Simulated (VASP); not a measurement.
# Si (P6_3/mmc) in VASP: a series of runs

Si is run at these levels: LDA; tasks: relaxation of shape and atoms at fixed volume, single point, relaxation of cell and atoms.

Program: VASP 6.6.1. These are calculated values, not measurements. Logs are shortened: lines on timing, memory, paths and dates and some standing lists are left out, and cuts for length are marked.

## Step 1: The cell of the first run

The structure is hexagonal, space group P6_3/mmc (No. 194). Conventional cell: a = 3.682 Å, b = 3.682 Å, c = 6.103 Å, α = 90.00°, β = 90.00°, γ = 120.00°. Within 3.0 Å of Si (site symmetry 3m) lie 4 Si at 2.26 to 2.28 Å.

## Step 2: Relaxation of shape and atoms at fixed volume, LDA (volume scaled by 0.91)

File INCAR:

```
PREC     = Accurate       # precision mode
ENCUT    = 600            # plane-wave cutoff, eV
EDIFF    = 1E-6           # SCF threshold, eV
ISMEAR   = 0              # smearing method
SIGMA    = 0.02           # smearing width, eV
LREAL    = F              # projectors in reciprocal space
LASPH    = T              # aspherical terms in the spheres
NELM     = 80             # most SCF steps
ALGO     = Normal         # electronic algorithm
ISIF     = 4              # what is computed and relaxed
LWAVE    = F              # write WAVECAR
LCHARG   = F              # write CHGCAR
IBRION   = 2              # ionic algorithm
NSW      = 50             # ionic steps
EDIFFG   = -0.01          # ionic threshold
```

File KPOINTS:

```
Automatic mesh
0
Gamma
  12 12 6
```

File POSCAR:

```
Si
1.0
    3.6818901317      0.0000000000      0.0000000000
   -1.8409450659      3.1886103880      0.0000000000
    0.0000000000      0.0000000000      6.1025066476
Si
4
Direct
    0.3333333333      0.6666666667      0.0633360999
    0.6666666667      0.3333333333      0.5633360999
    0.3333333333      0.6666666667      0.4366639001
    0.6666666667      0.3333333333      0.9366639001
```

Potentials or basis: VASP PAW LDA potentials, release 64 (Si).

Command:

```bash
> cat potpaw_LDA.64/Si/POTCAR > POTCAR
> mpirun -np 1 vasp_std > vasp.out
```

OUTCAR:

```text
PREC = Accurate
   ENCUT = 600
   EDIFF = 1E-6
   ISMEAR = 0
   LREAL = F
   LASPH = T
   NELM = 80
   ISIF = 4
   IBRION = 2
   NSW = 50
   EDIFFG = -0.01

 ion  position               nearest neighbor table
   1  0.333  0.667  0.063-   4 2.26   4 2.26   4 2.26   3 2.28
   2  0.667  0.333  0.563-   3 2.26   3 2.26   3 2.26   4 2.28
   3  0.333  0.667  0.437-   2 2.26   2 2.26   2 2.26   1 2.28
   4  0.667  0.333  0.937-   1 2.26   1 2.26   1 2.26   2 2.28

  LATTYP: Found a hexagonal cell.
 ALAT       =     3.6818901317
 C/A-ratio  =     1.6574385518

  Lattice vectors:

 A1 = (   3.6818901317,   0.0000000000,   0.0000000000)
 A2 = (  -1.8409450659,   3.1886103880,   0.0000000000)
 A3 = (   0.0000000000,   0.0000000000,   6.1025066476)

Analysis of symmetry for initial positions (statically):
=====================================================================
 Subroutine PRICEL returns:
 Original cell was already a primitive cell.

 Routine SETGRP: Setting up the symmetry group for a
 hexagonal supercell.

 Subroutine GETGRP returns: Found 24 space group operations
 (whereof 12 operations were pure point group operations)
 out of a pool of 24 trial point group operations.

The static configuration has the point symmetry D_3d.
 The point group associated with its full space group is D_6h.

Analysis of symmetry for dynamics (positions and initial velocities):
=====================================================================
 Subroutine PRICEL returns:
 Original cell was already a primitive cell.

 Routine SETGRP: Setting up the symmetry group for a
 hexagonal supercell.

 Subroutine GETGRP returns: Found 24 space group operations
 (whereof 12 operations were pure point group operations)
 out of a pool of 24 trial point group operations.

The dynamic configuration has the point symmetry D_3d.
 The point group associated with its full space group is D_6h.

 Subroutine INISYM returns: Found 24 space group operations
 (whereof 12 operations are pure point group operations),
 and found     1 'primitive' translations

----------------------------------------------------------------------------------------

                                     Primitive cell

  volume of cell :      71.6441

  direct lattice vectors                    reciprocal lattice vectors
     3.681890132  0.000000000  0.000000000     0.271599631  0.156808120  0.000000000
    -1.840945066  3.188610388  0.000000000     0.000000000  0.313616240  0.000000000
     0.000000000  0.000000000  6.102506648     0.000000000  0.000000000  0.163867089

  length of vectors
     3.681890132  3.681890132  6.102506648     0.313616240  0.313616240  0.163867089

  position of ions in fractional coordinates (direct lattice)
     0.333333333  0.666666667  0.063336100
     0.666666667  0.333333333  0.563336100
     0.333333333  0.666666667  0.436663900
     0.666666667  0.333333333  0.936663900

  ion indices of the primitive-cell ions
   primitive index   ion index
                 1           1
                 2           2
                 3           3
                 4           4

----------------------------------------------------------------------------------------

 KPOINTS: Automatic mesh

Automatic generation of k-mesh.
 Grid dimensions read from file:
 generate k-points for:   12   12    6

 Generating k-lattice:

  Cartesian coordinates                     Fractional coordinates (reciprocal lattice)
     0.022633303  0.013067343  0.000000000     0.083333333  0.000000000  0.000000000
     0.000000000  0.026134687  0.000000000     0.000000000  0.083333333  0.000000000
     0.000000000  0.000000000  0.027311182     0.000000000  0.000000000  0.166666667

  Length of vectors
     0.026134687  0.026134687  0.027311182

  Shift w.r.t. Gamma in fractional coordinates (k-lattice)
     0.000000000  0.000000000  0.000000000

 Subroutine IBZKPT returns following result:
 ===========================================

 Found     76 irreducible k-points:

 Following reciprocal coordinates:
            Coordinates               Weight
  0.000000  0.000000  0.000000      1.000000
  0.083333  0.000000  0.000000      6.000000
  0.166667  0.000000  0.000000      6.000000
  0.250000 -0.000000  0.000000      6.000000
  0.333333  0.000000  0.000000      6.000000
  0.416667  0.000000  0.000000      6.000000
[... 16 lines left out ...]
  0.250000 -0.000000  0.166667     12.000000
  0.333333  0.000000  0.166667     12.000000
 [... further k-points ...]
   k-points           NKPTS =     76   k-points in BZ     NKDIM =     76   number of bands    NBANDS=     12
   number of dos      NEDOS =    301   number of ions     NIONS =      4
   total plane-waves  NPLWV =  45000
   dimension x,y,z NGX =    30 NGY =   30 NGZ =   50
   dimension x,y,z NGXF=    60 NGYF=   60 NGZF=  100
   ions per type =               4
   NGX,Y,Z   is equivalent  to a cutoff of  13.55, 13.55, 13.62 a.u.
   NGXF,Y,Z  is equivalent  to a cutoff of  27.09, 27.09, 27.24 a.u.
 SYSTEM =  unknown system
   PREC   = accura    normal or accurate (medium, high low for compatibility)
   ISTART =      0    job   : 0-new  1-cont  2-samecut
   ICHARG =      2    charge: 1-file 2-atom 10-const
   ISPIN  =      1    spin polarized calculation?
   LNONCOLLINEAR =      F non collinear calculations
   LSORBIT =      F    spin-orbit coupling
   LASPH  =      T    aspherical Exc in radial PAW
   ENCUT  =  600.0 eV  44.10 Ry    6.64 a.u.   7.35  7.35 12.19*2*pi/ulx,y,z
   NELM   =     80;   NELMIN=  2; NELMDL= -5     # of ELM steps
   EDIFF  = 0.1E-05   stopping-criterion for ELM
   LREAL  =      F    real-space projection
   EDIFFG = -.1E-01   stopping-criterion for IOM
   NSW    =     50    number of steps for IOM
   IBRION =      2    ionic relax: 0-MD 1-quasi-New 2-CG
   NFREE  =      1    steps in history (QN), initial steepest desc. (CG)
   ISIF   =      4    stress and relaxation
   ISYM   =      2    0-nonsym 1-usesym 2-fastsym
   POTIM  = 0.5000    time-step for ionic-motion
   TEBEG  =    0.0;   TEEND  =   0.0 temperature during run
   PSTRESS=    0.0 pullay stress
   NELECT =      16.0000    total number of electrons
   NUPDOWN=      -1.0000    fix difference up-down
   EMIN   =  10.00;   EMAX   =-10.00  energy-range for DOS
   EFERMI =   0.00;   METHOD = LEGACY
   ISMEAR =     0;   SIGMA  =   0.02  broadening in eV -4-tet -1-fermi 0-gaus
   EFERMI_NEDOS =   21; number of points for ismear=-14 and -15
   IALGO  =     38    algorithm
   IMIX   =      4    mixing-type and parameters
     AMIX     =   0.40;   BMIX     =  1.00
     AMIX_MAG =   1.60;   BMIX_MAG =  1.00
  volume/ion in A,a.u.               =      17.91       120.87
  Fermi-wavevector in a.u.,A,eV,Ry     =   0.993241  1.876953 13.422524  0.986528
  Thomas-Fermi vector in A             =   2.125109
   LORBIT       =      0    0 simple, 1 ext, 2 COOP (PROOUT), +10 PAW based schemes
   GGA     = CA    functional components
   LHFCALC =     F    Hartree Fock is set to
   AEXX    =    0.0000 exact exchange contribution
   IVDW    =     0    specifies the selected vdW correction
   LEPSILON=     F    determine dielectric tensor
   LRPA    =     F    only Hartree local field effects (RPA)
 conjugate gradient relaxation of ions
 non-spin polarized calculation
 Gauss-broadening in eV      SIGMA  =   0.02
  energy-cutoff  :      600.00
  volume of cell :       71.64
 maximum number of plane-waves:      2429
 NGX is ok and might be reduce to    30
   NGX = 15   NGY = 15   NGZ = 25

--------------------------------------- Ionic step        1  -------------------------------------------

 number of electron      16.0000001 magnetization

 Free energy of the ion-electron system (eV)
  ---------------------------------------------------
  ext. energy  EPLUGINS =         0.00000000
  ---------------------------------------------------
  free energy    TOTEN  =       -23.57069929 eV

  energy without entropy =      -23.57068281  energy(sigma->0) =      -23.57069105

------------------------ aborting loop because EDIFF is reached ----------------------------------------

  FORCE on cell =-STRESS in cart. coord.  units (eV):
  Direction    XX          YY          ZZ          XY          YZ          ZX
  --------------------------------------------------------------------------------------
  -------------------------------------------------------------------------------------
  Total        5.0080868      5.0080868      5.0055420     -0.0000000      0.0000000      0.0000000
  in kB      111.9958388    111.9958388    111.9389294     -0.0000000      0.0000000      0.0000000
  external PRESSURE =     111.9768690 kB  Pullay stress =       0.0000000 kB
[... 99 lines left out ...]
  energy  without entropy=      -23.5707082383  energy(sigma->0) =      -23.57071765

--------------------------------------- Ionic step        4  -------------------------------------------

 number of electron      16.0000001 magnetization

 Free energy of the ion-electron system (eV)
  ---------------------------------------------------
  ext. energy  EPLUGINS =         0.00000000
  ---------------------------------------------------
  free energy    TOTEN  =       -23.57074338 eV

  energy without entropy =      -23.57072624  energy(sigma->0) =      -23.57073481

 E-fermi :   7.3203     XC(G=0): -10.0272

 val. band max:        7.2987470198   @ k =   0.0000   0.0000   0.0000
 cond. band min:       7.3445874079   @ k =   0.5000  -0.0000   0.0000
 fundamental gap:      0.0458403881
 Fermi energy:         7.3202631902

 k-point     1 :       0.0000    0.0000    0.0000
  band No.  band energies     occupation
      1      -5.8061      2.00000
      2      -3.2249      2.00000
      3      -0.6316      2.00000
      4       5.6076      2.00000
      5       5.6076      2.00000
      6       6.8095      2.00000
      7       7.2987      1.87185
      8       7.2987      1.87185
      9       8.5617      0.00000
     10       9.1656      0.00000
     11       9.1656      0.00000
     12       9.6155      0.00000
[... 331 lines left out ...]
 k-point    24 :       0.3333    0.0000    0.1667
  band No.  band energies     occupation
      1      -4.3321      2.00000
      2      -2.2578      2.00000
      3      -0.1236      2.00000
      4       2.0025      2.00000
      5       2.3558      2.00000
      6       4.2578      2.00000
      7       5.1557      2.00000
      8       5.7810      2.00000
      9       7.7541      0.00000
     10       9.1788      0.00000
     11       9.7184      0.00000
     12      10.7531      0.00000

 [... further k-points ...]
[... 5 lines left out ...]
  --------------------------------------------------------------------------------------
  -------------------------------------------------------------------------------------
  Total        5.0014405      5.0014405      5.0073435     -0.0000000      0.0000000      0.0000000
  in kB      111.8472075    111.8472075    111.9792175     -0.0000000      0.0000000      0.0000000
  external PRESSURE =     111.8912108 kB  Pullay stress =       0.0000000 kB
[... 19 lines left out ...]
  FREE ENERGIE OF THE ION-ELECTRON SYSTEM (eV)
  ---------------------------------------------------
  free  energy   TOTEN  =       -23.5707433755 eV

  energy  without entropy=      -23.5707262394  energy(sigma->0) =      -23.57073481

 reached required accuracy - stopping structural energy minimisation
```

Wall time 1.7 min (1 thread of Intel Xeon Platinum 8488C (Sapphire Rapids), shared host); peak memory 0.19 GiB.

What came out:

- Free energy: -23.5707 eV
- Energy gained by relaxing: 0.0 meV/atom
- Ionic steps: 4
- Pressure after relaxing: 11.2 GPa
- Band gap on the k mesh: 0.05 eV, indirect (least direct gap 1.26 eV)

Final structure:
```yaml
crystal:
  lattice:
    - [3.68096, 0.00000, 0.00000]
    - [-1.84048, 3.18781, 0.00000]
    - [0.00000, 0.00000, 6.10558]
  atoms:
    - { symbol: Si, position: [0.33333, 0.66667, 0.06352] }
    - { symbol: Si, position: [0.66667, 0.33333, 0.56352] }
    - { symbol: Si, position: [0.33333, 0.66667, 0.43648] }
    - { symbol: Si, position: [0.66667, 0.33333, 0.93648] }
```

 A k mesh can miss the band edges.

(Part 1 of 3 ends here.)
